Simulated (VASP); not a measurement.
# LiPb (R-3m) in VASP: single point with r2SCAN

Aim: the single point of LiPb with r2SCAN.

Program: VASP 6.6.1. These are calculated values, not measurements. Logs are shortened: lines on timing, memory, paths and dates and some standing lists are left out, and cuts for length are marked.

### Step 1. The cell of the first run

The structure is trigonal, space group R-3m (No. 166). Conventional cell: a = 4.837 Å, b = 4.837 Å, c = 6.281 Å, α = 90.00°, β = 90.00°, γ = 120.00°. Within 3.9 Å of Li (site symmetry -3m) lie 8 Pb at 2.98 to 3.14 Å and 6 Li at 3.49 Å. Pb (site symmetry -3m) has 8 Li at 2.98 to 3.14 Å and 6 Pb at 3.49 Å within 3.9 Å.

### Step 2. Single point, r2SCAN (strain -0.030 along x and y, +0.015 along z)

POSCAR reads:

```
LiPb
1.0
    2.4186952754      1.3964343683      2.0936100500
   -2.4186952754      1.3964343683      2.0936100500
    0.0000000000     -2.7928687367      2.0936100500
Li Pb
1 1
Direct
    0.5000000000      0.5000000000      0.5000000000
    0.0000000000      0.0000000000      0.0000000000
```

INCAR.step1 reads:

```
PREC = Accurate
ENCUT = 520
ISMEAR = 0
SIGMA = 0.15
LREAL = F
LASPH = T
NELM = 80
NBANDS = 16
GGA = PE
ALGO = Normal
EDIFF = 1E-4
LWAVE = T
LCHARG = F
```

INCAR.step2 reads:

```
PREC = Accurate
ENCUT = 520
EDIFF = 1E-7
ISMEAR = 0
SIGMA = 0.15
LREAL = F
LASPH = T
NELM = 80
ALGO = Normal
ISIF = 2
LWAVE = F
LCHARG = F
METAGGA = R2SCAN
LMIXTAU = T
NBANDS = 16
ISTART = 1
```

KPOINTS reads:

```
Automatic mesh
0
Gamma
  12 12 12
```

Potentials or basis: VASP PAW PBE potentials, release 64 (Li_sv, Pb_d).

Launch:

```bash
cat potpaw_PBE.64/Li_sv/POTCAR potpaw_PBE.64/Pb_d/POTCAR > POTCAR
cp INCAR.step1 INCAR
mpirun -np 1 vasp_std > vasp.out
cp INCAR.step2 INCAR
mpirun -np 1 vasp_std > vasp.out
```

OUTCAR:

```text
PREC = Accurate
   ENCUT = 520
   EDIFF = 1E-7
   ISMEAR = 0
   LREAL = F
   LASPH = T
   NELM = 80
   ISIF = 2
   METAGGA = R2SCAN
   ISTART = 1

 ion  position               nearest neighbor table
   1  0.500  0.500  0.500-   2 2.98   2 2.98   2 2.98   2 2.98   2 2.98   2 2.98   2 3.14   2 3.14

   2  0.000  0.000  0.000-   1 2.98   1 2.98   1 2.98   1 2.98   1 2.98   1 2.98   1 3.14   1 3.14

  LATTYP: Found a trigonal (rhomboedric) cell.
 ALAT       =     3.4904611188
 COS(alpha) =     0.0396562840

  Lattice vectors:

 A1 = (   2.4186952754,   1.3964343683,   2.0936100500)
 A2 = (  -2.4186952754,   1.3964343683,   2.0936100500)
 A3 = (   0.0000000000,  -2.7928687367,   2.0936100500)

Analysis of symmetry for initial positions (statically):
=====================================================================
 Subroutine PRICEL returns:
 Original cell was already a primitive cell.

 Routine SETGRP: Setting up the symmetry group for a
 trigonal (rhombohedral) supercell.

 Subroutine GETGRP returns: Found 12 space group operations
 (whereof 12 operations were pure point group operations)
 out of a pool of 12 trial point group operations.

The static configuration has the point symmetry D_3d.

Analysis of symmetry for dynamics (positions and initial velocities):
=====================================================================
 Subroutine PRICEL returns:
 Original cell was already a primitive cell.

 Routine SETGRP: Setting up the symmetry group for a
 trigonal (rhombohedral) supercell.

 Subroutine GETGRP returns: Found 12 space group operations
 (whereof 12 operations were pure point group operations)
 out of a pool of 12 trial point group operations.

The dynamic configuration has the point symmetry D_3d.

 Subroutine INISYM returns: Found 12 space group operations
 (whereof 12 operations are pure point group operations),
 and found     1 'primitive' translations

----------------------------------------------------------------------------------------

                                     Primitive cell

  volume of cell :      42.4276

  direct lattice vectors                    reciprocal lattice vectors
     2.418695275  1.396434368  2.093610050     0.206723023  0.119351593  0.159214622
    -2.418695275  1.396434368  2.093610050    -0.206723023  0.119351593  0.159214622
[... 78 lines left out ...]
   ICHARG =      0    charge: 1-file 2-atom 10-const
   ISPIN  =      1    spin polarized calculation?
   LNONCOLLINEAR =      F non collinear calculations
   LSORBIT =      F    spin-orbit coupling
   LASPH  =      T    aspherical Exc in radial PAW
   ENCUT  =  520.0 eV  38.22 Ry    6.18 a.u.   6.49  6.49  6.49*2*pi/ulx,y,z
   NELM   =     80;   NELMIN=  2; NELMDL=  0     # of ELM steps
   EDIFF  = 0.1E-06   stopping-criterion for ELM
   LREAL  =      F    real-space projection
   EDIFFG = 0.1E-05   stopping-criterion for IOM
   NSW    =      0    number of steps for IOM
   IBRION =     -1    ionic relax: 0-MD 1-quasi-New 2-CG
   NFREE  =      0    steps in history (QN), initial steepest desc. (CG)
   ISIF   =      2    stress and relaxation
   ISYM   =      2    0-nonsym 1-usesym 2-fastsym
   POTIM  = 0.5000    time-step for ionic-motion
   TEBEG  =    0.0;   TEEND  =   0.0 temperature during run
   PSTRESS=    0.0 pullay stress
   NELECT =      17.0000    total number of electrons
   NUPDOWN=      -1.0000    fix difference up-down
   EMIN   =  10.00;   EMAX   =-10.00  energy-range for DOS
   EFERMI =   0.00;   METHOD = LEGACY
   ISMEAR =     0;   SIGMA  =   0.15  broadening in eV -4-tet -1-fermi 0-gaus
   EFERMI_NEDOS =   21; number of points for ismear=-14 and -15
   IALGO  =     38    algorithm
   IMIX   =      4    mixing-type and parameters
     AMIX     =   0.40;   BMIX     =  1.00
     AMIX_MAG =   1.60;   BMIX_MAG =  1.00
  volume/ion in A,a.u.               =      21.21       143.16
  Fermi-wavevector in a.u.,A,eV,Ry     =   1.206910  2.280729 19.818679  1.456632
  Thomas-Fermi vector in A             =   2.342563
   LORBIT       =      0    0 simple, 1 ext, 2 COOP (PROOUT), +10 PAW based schemes
   METAGGA = R2SCAN    functional components
   LHFCALC =     F    Hartree Fock is set to
   AEXX    =    0.0000 exact exchange contribution
   IVDW    =     0    specifies the selected vdW correction
   LEPSILON=     F    determine dielectric tensor
   LRPA    =     F    only Hartree local field effects (RPA)
 non-spin polarized calculation
 Gauss-broadening in eV      SIGMA  =   0.15
  energy-cutoff  :      520.00
  volume of cell :       42.43
 maximum number of plane-waves:      1159
 NGX is ok and might be reduce to    28
   NGX = 13   NGY = 13   NGZ = 13

 number of electron      17.0000003 magnetization

 Free energy of the ion-electron system (eV)
  ---------------------------------------------------
  ext. energy  EPLUGINS =         0.00000000
  ---------------------------------------------------
  free energy    TOTEN  =       -59.29950889 eV

  energy without entropy =      -59.29018511  energy(sigma->0) =      -59.29484700

 E-fermi :   5.9571     XC(G=0): -10.3895

 val. band max:        5.9550666221   @ k =   0.5000   0.2500   0.0000
 cond. band min:       5.9744179245   @ k =  -0.2500   0.5000   0.0833
 fundamental gap:      0.0193513024
 Fermi energy:         5.9571124004

 k-point     1 :       0.0000    0.0000    0.0000
  band No.  band energies     occupation
      1     -42.5915      2.00000
      2     -11.6354      2.00000
      3     -11.6354      2.00000
      4     -11.3353      2.00000
      5     -11.3353      2.00000
      6     -11.3254      2.00000
[... 433 lines left out ...]
      3     -11.4537      2.00000
      4     -11.4189      2.00000
      5     -11.3598      2.00000
      6     -11.3453      2.00000
[... 8 lines left out ...]
     15      18.1075      0.00000
     16      18.6826      0.00000

 [... further k-points ...]
[... 5 lines left out ...]
  --------------------------------------------------------------------------------------
  -------------------------------------------------------------------------------------
  Total        0.6428413      0.6428413      0.1245756      0.0000000     -0.0000000     -0.0000000
  in kB       24.2753586     24.2753586      4.7042977      0.0000000     -0.0000000     -0.0000000
  external PRESSURE =      17.7516716 kB  Pullay stress =       0.0000000 kB

 VOLUME and BASIS-vectors are now :
 -----------------------------------------------------------------------------
  energy-cutoff  :      520.00
  volume of cell :       42.43
      direct lattice vectors                 reciprocal lattice vectors
     2.418695275  1.396434368  2.093610050     0.206723023  0.119351593  0.159214622
    -2.418695275  1.396434368  2.093610050    -0.206723023  0.119351593  0.159214622
     0.000000000 -2.792868737  2.093610050     0.000000000 -0.238703186  0.159214622

 POSITION                                       TOTAL-FORCE (eV/Angst)
 -----------------------------------------------------------------------------------
      0.00000     -0.00000      3.14042         0.000000     -0.000000     -0.000000
      0.00000      0.00000      0.00000        -0.000000      0.000000      0.000000
 -----------------------------------------------------------------------------------
    total drift:                               -0.000000     -0.000000      0.000000

  FREE ENERGIE OF THE ION-ELECTRON SYSTEM (eV)
  ---------------------------------------------------
  free  energy   TOTEN  =       -59.2995088944 eV

  energy  without entropy=      -59.2901851065  energy(sigma->0) =      -59.29484700
```

OSZICAR.step1:

```text
N       E                     dE             d eps       ncg     rms          rms(c)
DAV:   1     0.133686882831E+03    0.13369E+03   -0.77693E+03  6048   0.116E+03
DAV:   2     0.316169641827E+01   -0.13053E+03   -0.12546E+03  6728   0.311E+02
DAV:   3    -0.579194934812E+01   -0.89536E+01   -0.88358E+01 11224   0.733E+01
DAV:   4    -0.603276812306E+01   -0.24082E+00   -0.24034E+00  7376   0.918E+00
DAV:   5    -0.604022047427E+01   -0.74524E-02   -0.74500E-02  9744   0.170E+00    0.118E+00
DAV:   6    -0.599273717492E+01    0.47483E-01   -0.58991E-02  7896   0.380E+00    0.553E-01
DAV:   7    -0.598171631040E+01    0.11021E-01   -0.21339E-02  8552   0.200E+00    0.157E-01
DAV:   8    -0.598081711184E+01    0.89920E-03   -0.15019E-03  8648   0.498E-01    0.160E-02
DAV:   9    -0.598082211848E+01   -0.50066E-05   -0.10519E-04  6552   0.106E-01
   1 F= -.59808221E+01 E0= -.59759214E+01  d E =-.980136E-02
```

Run time: 7.7 min. Hardware: 1 thread of Intel Xeon Platinum 8259CL at 2.50GHz (Skylake/Cascade Lake), shared host; peak memory 0.26 GiB.

What came out:

| Quantity | Value |
| --- | --- |
| Free energy | -59.2995 eV |
| Band gap on the k mesh | zero (an odd number of electrons rules out a gap without spin polarisation) |

Caveat: the cell differs from its parent crystal (strain -0.030 along x and y, +0.015 along z); the cutoff is under 1.25 times the usual one of these potentials, so pressure, stress and relaxed cells hold a basis-set (Pulay) error; the PAW data sets were made with another functional, which shifts forces and pressure a little; spin-orbit coupling is left out, which moves the levels of the heavy elements.
